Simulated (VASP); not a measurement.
# CuAu in VASP: further runs, part 2 of 2

VASP 6.6.1. The steps go on from the part before.

## (3) Single point, PBEsol

File INCAR:

```
SYSTEM = CuAu
PREC = Accurate
ENCUT = 520
EDIFF = 1E-7
ISMEAR = -1
SIGMA = 0.08
LREAL = .FALSE.
LASPH = .TRUE.
NELM = 80
ALGO = Normal
ISIF = 2
LWAVE = .FALSE.
LCHARG = .FALSE.
GGA = PS
NBANDS = 30
```

File KPOINTS:

```
regular mesh
0
G
  4 7 5
  0 0 0
```

File POSCAR:

```
CuAu
1.0
    5.6214989104      0.0000000000      0.0000000000
    0.0000000000      2.8107494552      0.0000000000
    0.0000000000      0.0000000000      3.6850000000
Cu Au
2 2
Direct
    0.2457307245      0.5116859482      0.4769639077
    0.7585327451      0.4941472095      0.4958900950
   -0.0060040926      0.0062036835      0.0052257802
    0.5046730499     -0.0080483872     -0.0001991859
```

Potentials or basis: VASP PAW PBE potentials, release 64 (Cu, Au).

On the command line:

```console
> cat potpaw_PBE.64/Cu/POTCAR potpaw_PBE.64/Au/POTCAR > POTCAR
> mpirun -np 1 vasp_std > vasp.out
```

OUTCAR:

```text
SYSTEM = CuAu
   PREC = Accurate
   ENCUT = 520
   EDIFF = 1E-7
   ISMEAR = -1
   LREAL = .FALSE.
   LASPH = .TRUE.
   NELM = 80
   ISIF = 2
   GGA = PS

 ion  position               nearest neighbor table
   1  0.246  0.512  0.477-   3 2.64   4 2.65   3 2.65   4 2.71   2 2.74   4 2.77   3 2.78   3 2.79
                             4 2.82
   2  0.759  0.494  0.496-   3 2.63   3 2.66   3 2.68   4 2.71   3 2.71   4 2.71   4 2.73   4 2.73
                             1 2.74
   3  0.994  0.006  0.005-   2 2.63   1 2.64   1 2.65   2 2.66   2 2.68   2 2.71   4 2.75   1 2.78
                             1 2.79   4 2.87
   4  0.505  0.992  1.000-   1 2.65   2 2.71   1 2.71   2 2.71   2 2.73   2 2.73   3 2.75   1 2.77
                             1 2.82   3 2.87

  LATTYP: Found a simple orthorhombic cell.
 ALAT       =     2.8107494552
 B/A-ratio  =     1.3110382333
 C/A-ratio  =     2.0000000000

  Lattice vectors:

 A1 = (   0.0000000000,   2.8107494552,   0.0000000000)
 A2 = (   0.0000000000,   0.0000000000,   3.6850000000)
 A3 = (   5.6214989104,   0.0000000000,   0.0000000000)

Analysis of symmetry for initial positions (statically):
=====================================================================
 Subroutine PRICEL returns:
 Original cell was already a primitive cell.

 Routine SETGRP: Setting up the symmetry group for a
 simple orthorhombic supercell.

 Subroutine GETGRP returns: Found  1 space group operations
 (whereof  1 operations were pure point group operations)
 out of a pool of  8 trial point group operations.

The static configuration has the point symmetry C_1 .

Analysis of symmetry for dynamics (positions and initial velocities):
=====================================================================
 Subroutine PRICEL returns:
 Original cell was already a primitive cell.

 Routine SETGRP: Setting up the symmetry group for a
 simple orthorhombic supercell.

 Subroutine GETGRP returns: Found  1 space group operations
 (whereof  1 operations were pure point group operations)
 out of a pool of  8 trial point group operations.

The dynamic configuration has the point symmetry C_1 .

 Subroutine INISYM returns: Found  1 space group operations
 (whereof  1 operations are pure point group operations),
 and found     1 'primitive' translations

----------------------------------------------------------------------------------------

                                     Primitive cell

  volume of cell :      58.2253

  direct lattice vectors                    reciprocal lattice vectors
     5.621498910  0.000000000  0.000000000     0.177888498  0.000000000  0.000000000
     0.000000000  2.810749455  0.000000000     0.000000000  0.355776997  0.000000000
     0.000000000  0.000000000  3.685000000     0.000000000  0.000000000  0.271370421

  length of vectors
     5.621498910  2.810749455  3.685000000     0.177888498  0.355776997  0.271370421

  position of ions in fractional coordinates (direct lattice)
     0.245730724  0.511685948  0.476963908
     0.758532745  0.494147209  0.495890095
     0.993995907  0.006203683  0.005225780
     0.504673050  0.991951613  0.999800814

  ion indices of the primitive-cell ions
   primitive index   ion index
                 1           1
                 2           2
                 3           3
                 4           4

[... 25 lines left out ...]

 Following reciprocal coordinates:
            Coordinates               Weight
  0.000000  0.000000  0.000000      1.000000
  0.250000  0.000000  0.000000      2.000000
  0.500000  0.000000  0.000000      1.000000
  0.000000  0.142857  0.000000      2.000000
  0.250000  0.142857  0.000000      2.000000
 -0.250000  0.142857  0.000000      2.000000
[... 16 lines left out ...]
 -0.250000  0.142857 -0.200000      2.000000
 -0.250000 -0.142857  0.200000      2.000000
 [... further k-points ...]
   k-points           NKPTS =     71   k-points in BZ     NKDIM =     71   number of bands    NBANDS=     30
   number of dos      NEDOS =    301   number of ions     NIONS =      4
   total plane-waves  NPLWV =  28224
   dimension x,y,z NGX =    42 NGY =   24 NGZ =   28
   dimension x,y,z NGXF=    84 NGYF=   48 NGZF=   56
   ions per type =               2   2
   NGX,Y,Z   is equivalent  to a cutoff of  12.42, 14.20, 12.63 a.u.
   NGXF,Y,Z  is equivalent  to a cutoff of  24.84, 28.39, 25.26 a.u.
 SYSTEM =  CuAu
   PREC   = accura    normal or accurate (medium, high low for compatibility)
   ISTART =      0    job   : 0-new  1-cont  2-samecut
   ICHARG =      2    charge: 1-file 2-atom 10-const
   ISPIN  =      1    spin polarized calculation?
   LNONCOLLINEAR =      F non collinear calculations
   LSORBIT =      F    spin-orbit coupling
   LASPH  =      T    aspherical Exc in radial PAW
   ENCUT  =  520.0 eV  38.22 Ry    6.18 a.u.  10.45  5.23  6.85*2*pi/ulx,y,z
   NELM   =     80;   NELMIN=  2; NELMDL= -5     # of ELM steps
   EDIFF  = 0.1E-06   stopping-criterion for ELM
   LREAL  =      F    real-space projection
   EDIFFG = 0.1E-05   stopping-criterion for IOM
   NSW    =      0    number of steps for IOM
   IBRION =     -1    ionic relax: 0-MD 1-quasi-New 2-CG
   NFREE  =      0    steps in history (QN), initial steepest desc. (CG)
   ISIF   =      2    stress and relaxation
   ISYM   =      2    0-nonsym 1-usesym 2-fastsym
   POTIM  = 0.5000    time-step for ionic-motion
   TEBEG  =    0.0;   TEEND  =   0.0 temperature during run
   PSTRESS=    0.0 pullay stress
   NELECT =      44.0000    total number of electrons
   NUPDOWN=      -1.0000    fix difference up-down
   EMIN   =  10.00;   EMAX   =-10.00  energy-range for DOS
   EFERMI =   0.00;   METHOD = LEGACY
   ISMEAR =    -1;   SIGMA  =   0.08  broadening in eV -4-tet -1-fermi 0-gaus
   EFERMI_NEDOS =   21; number of points for ismear=-14 and -15
   IALGO  =     38    algorithm
   IMIX   =      4    mixing-type and parameters
     AMIX     =   0.40;   BMIX     =  1.00
     AMIX_MAG =   1.60;   BMIX_MAG =  1.00
  volume/ion in A,a.u.               =      14.56        98.23
  Fermi-wavevector in a.u.,A,eV,Ry     =   1.491152  2.817868 30.253005  2.223533
  Thomas-Fermi vector in A             =   2.603843
   LORBIT       =      0    0 simple, 1 ext, 2 COOP (PROOUT), +10 PAW based schemes
   GGA     = PS    functional components
   LHFCALC =     F    Hartree Fock is set to
   AEXX    =    0.0000 exact exchange contribution
   IVDW    =     0    specifies the selected vdW correction
   LEPSILON=     F    determine dielectric tensor
   LRPA    =     F    only Hartree local field effects (RPA)
 non-spin polarized calculation
  energy-cutoff  :      520.00
  volume of cell :       58.23
 maximum number of plane-waves:      1586
 NGX is ok and might be reduce to    42
   NGX = 21   NGY = 11   NGZ = 13

 number of electron      43.9999994 magnetization

 Free energy of the ion-electron system (eV)
  ---------------------------------------------------
  ext. energy  EPLUGINS =         0.00000000
  ---------------------------------------------------
  free energy    TOTEN  =       -16.65178966 eV

  energy without entropy =      -16.62323867  energy(sigma->0) =      -16.63751416

 E-fermi :   8.5907     XC(G=0): -12.8315

 val. band max:        8.5443627380   @ k =   0.5000   0.1429  -0.4000
 cond. band min:       8.6043462248   @ k =  -0.2500  -0.2857   0.4000
 fundamental gap:      0.0599834868
 Fermi energy:         8.5907340557

 k-point     1 :       0.0000    0.0000    0.0000
  band No.  band energies     occupation
      1      -1.2910      2.00000
      2       1.7897      2.00000
      3       1.9411      2.00000
      4       2.0843      2.00000
      5       2.9954      2.00000
      6       3.2125      2.00000
[... 781 lines left out ...]
     29      19.9015      0.00000
     30      20.3194      0.00000

 [... further k-points ...]

------------------------ aborting loop because EDIFF is reached ----------------------------------------

  FORCE on cell =-STRESS in cart. coord.  units (eV):
  Direction    XX          YY          ZZ          XY          YZ          ZX
  --------------------------------------------------------------------------------------
  -------------------------------------------------------------------------------------
  Total       -0.4673844     -1.5318025     -1.1643142     -0.0097829     -0.0486636      0.0088937
  in kB      -12.8609489    -42.1503901    -32.0382680     -0.2691942     -1.3390685      0.2447266
  external PRESSURE =     -29.0165357 kB  Pullay stress =       0.0000000 kB

 VOLUME and BASIS-vectors are now :
 -----------------------------------------------------------------------------
  energy-cutoff  :      520.00
  volume of cell :       58.23
      direct lattice vectors                 reciprocal lattice vectors
     5.621498910  0.000000000  0.000000000     0.177888498  0.000000000  0.000000000
     0.000000000  2.810749455  0.000000000     0.000000000  0.355776997  0.000000000
     0.000000000  0.000000000  3.685000000     0.000000000  0.000000000  0.271370421

 POSITION                                       TOTAL-FORCE (eV/Angst)
 -----------------------------------------------------------------------------------
      1.38138      1.43822      1.75761         0.151989     -0.109533      0.541436
      4.26409      1.38892      1.82736        -0.263350      0.064821      0.196610
      5.58775      0.01744      0.01926         0.527674     -0.038836     -0.444300
      2.83702      2.78813      3.68427        -0.416313      0.083549     -0.293746
 -----------------------------------------------------------------------------------
    total drift:                                0.000219      0.000223      0.001734

  FREE ENERGIE OF THE ION-ELECTRON SYSTEM (eV)
  ---------------------------------------------------
  free  energy   TOTEN  =       -16.6517896557 eV

  energy  without entropy=      -16.6232386673  energy(sigma->0) =      -16.63751416
```

Wall time 2.2 min (1 thread of Intel Xeon Platinum 8259CL at 2.50GHz (Skylake/Cascade Lake), shared host); peak memory 0.25 GiB.

What came out:

| Quantity | Value |
| --- | --- |
| Free energy | -16.6518 eV |
| Pressure | -2.9 GPa |
| Largest force | 0.691 eV/Å |
| Band gap on the k mesh | zero (bands 22 and 23 overlap by 2.39 eV) |

Forces in eV/Å, atoms in the order of the input:
```
Cu   0.152 -0.110  0.541
Cu  -0.263  0.065  0.197
Au   0.528 -0.039 -0.444
Au  -0.416  0.084 -0.294
```

Levels at points of the mesh, in eV from the Fermi level:
| k point | band 18 | band 19 | band 20 | band 21 | band 22 | band 23 | band 24 | band 25 | band 26 | band 27 |
| --- | --- | --- | --- | --- | --- | --- | --- | --- | --- | --- |
| (0.00, 0.00, 0.00) | -2.19 | -1.73 | -1.52 | -1.52 | -0.93 | -0.19 | 2.03 | 7.92 | 9.26 | 9.36 |
| (0.50, 0.00, 0.00) | -2.16 | -2.12 | -2.03 | -1.84 | -1.76 | 4.08 | 4.48 | 4.87 | 5.16 | 8.43 |

Caveat: the PAW data sets were made with another functional, which shifts forces and pressure a little; spin-orbit coupling is left out, which moves the levels of the heavy elements.

## (4) Molecular dynamics, PBEsol

File INCAR:

```
SYSTEM = CuAu
PREC = Accurate
ENCUT = 520
EDIFF = 1E-5
ISMEAR = -1
SIGMA = 0.08
LREAL = .False.
LASPH = .True.
NELM = 100
ALGO = Normal
ISIF = 2
LWAVE = .False.
LCHARG = .False.
GGA = PS
NBANDS = 30
IBRION = 0
NSW = 15
POTIM = 1.5
TEBEG = 800.0
TEEND = 800.0
ISYM = 0
NELMIN = 4
RANDOM_SEED = 625968 0 0
MDALGO = 3
LANGEVIN_GAMMA = 10 10
```

File KPOINTS:

```
Automatic mesh
0
Gamma
  4 7 5
  0 0 0
```

File POSCAR:

```
CuAu
1.0
    5.6214989104      0.0000000000      0.0000000000
    0.0000000000      2.8107494552      0.0000000000
    0.0000000000      0.0000000000      3.6850000000
Cu Au
2 2
Direct
    0.2500000000      0.5000000000      0.5000000000
    0.7500000000      0.5000000000      0.5000000000
    0.0000000000      0.0000000000      0.0000000000
    0.5000000000      0.0000000000      0.0000000000
```

On the command line:

```console
> cat potpaw_PBE.64/Cu/POTCAR potpaw_PBE.64/Au/POTCAR > POTCAR
> mpirun -np 1 vasp_std > vasp.out
```

Run time: 9.4 min. Hardware: 1 thread of Intel Xeon Platinum 8259CL at 2.50GHz (Skylake/Cascade Lake), shared host; peak memory 0.36 GiB.

The path:
```
step  potential energy change (eV)  largest force (eV/Å)  pressure (GPa)  volume (Å³)  temperature (K)
   1                        0.0000                0.0006           -3.70        58.23              810
   2                        0.0004                0.0463           -3.83        58.23              856
   3                        0.0016                0.1083           -3.80        58.23              894
   4                        0.0036                0.1581           -3.70        58.23              854
   5                        0.0064                0.2184           -3.60        58.23              839
   6                        0.0095                0.2695           -3.65        58.23              826
   7                        0.0128                0.3071           -3.47        58.23              803
   8                        0.0160                0.3490           -3.44        58.23              789
   9                        0.0200                0.3912           -3.37        58.23              684
  10                        0.0238                0.4276           -3.32        58.23              584
  11                        0.0277                0.4535           -3.32        58.23              574
  12                        0.0315                0.4771           -3.21        58.23              557
  13                        0.0354                0.4990           -3.09        58.23              517
  14                        0.0391                0.5091           -3.08        58.23              501
  15                        0.0437                0.5287           -2.96        58.23              527
```

Caveat: the PAW data sets were made with another functional, which shifts forces and pressure a little; spin-orbit coupling is left out, which moves the levels of the heavy elements.

## (5) The runs side by side

| task | cell | gap on the mesh (eV) | pressure (GPa) | largest force (eV/Å) |
| --- | --- | --- | --- | --- |
| single point | as given, atomic positions A | none | -3.4 | 0.36 |
| single point | as given, atomic positions B | none | -2.9 | 0.69 |
| molecular dynamics | as given, atomic positions C | - | - | - |

Alike in all rows: level PBEsol; potentials or basis VASP PAW PBE potentials, release 64 (Cu, Au); no spin polarisation; k mesh 4 × 7 × 5; cutoff (eV) 520; smearing fermi-dirac 0.08 eV.

Caveats: the PAW data sets were made with another functional, which shifts forces and pressure a little; spin-orbit coupling is left out, which moves the levels of the heavy elements; the cell stands under tension (at least some runs).

Absolute energies hang on the potentials; compare differences alone.

The gap in the log of VASP goes by the Fermi energy; the results here count the filled bands.